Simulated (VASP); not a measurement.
A run of VASP 6.6.1 is set up as follows.

POSCAR

```
ScB2
1.0
    0.0000000000      3.0558873685      3.0558873685
    3.0558873685      0.0000000000      3.0558873685
    3.0558873685      3.0558873685      0.0000000000
Sc B
2 4
Direct
    0.2500000000      0.2500000000      0.2500000000
    0.0000000000      0.0000000000      0.0000000000
    0.6250000000      0.6250000000      0.6250000000
    0.1250000000      0.6250000000      0.6250000000
    0.6250000000      0.1250000000      0.6250000000
    0.6250000000      0.6250000000      0.1250000000
```

File INCAR.step1:

```
SYSTEM = ScB2
PREC = Accurate ; ENCUT = 520
ISMEAR = -1 ; SIGMA = 0.05
LREAL = .False. ; LASPH = .True.
NELM = 100 ; NBANDS = 26
GGA = PE ; ALGO = Normal
EDIFF = 1E-4 ; LWAVE = .True.
LCHARG = .False.
```

The input INCAR.step2:

```
SYSTEM = ScB2
PREC = Accurate ; ENCUT = 520
EDIFF = 1E-6 ; ISMEAR = -1
SIGMA = 0.05 ; LREAL = .False.
LASPH = .True. ; NELM = 100
ALGO = Normal ; ISIF = 2
LWAVE = .False. ; LCHARG = .True.
METAGGA = R2SCAN ; LMIXTAU = .True.
LELF = .True. ; LVHAR = .True.
NBANDS = 26 ; ISTART = 1
```

File KPOINTS:

```
Automatic mesh
0
Gamma
  6 6 6
  0 0 0
```

Potentials or basis: VASP PAW PBE potentials, release 64 (Sc_sv, B).

Run with:

```sh
$ cat potpaw_PBE.64/Sc_sv/POTCAR potpaw_PBE.64/B/POTCAR > POTCAR
$ cp INCAR.step1 INCAR
$ mpirun -np 1 vasp_std > vasp.out
$ cp INCAR.step2 INCAR
$ mpirun -np 1 vasp_std > vasp.out
```

(1) What does it give for the band gap on the k mesh?

(2) What does it give for the pressure?

Answers

(1) none (metal or under the smearing width).

(2) 1.1 GPa.

Caveat: the PAW data sets were made with another functional, which shifts forces and pressure a little.

The r2SCAN single point behind this (6 atoms in its input) needed 38 s (wall time) on one MPI rank of Intel Xeon 6975P-C (Granite Rapids). The host was shared with other jobs, which can slow a run.
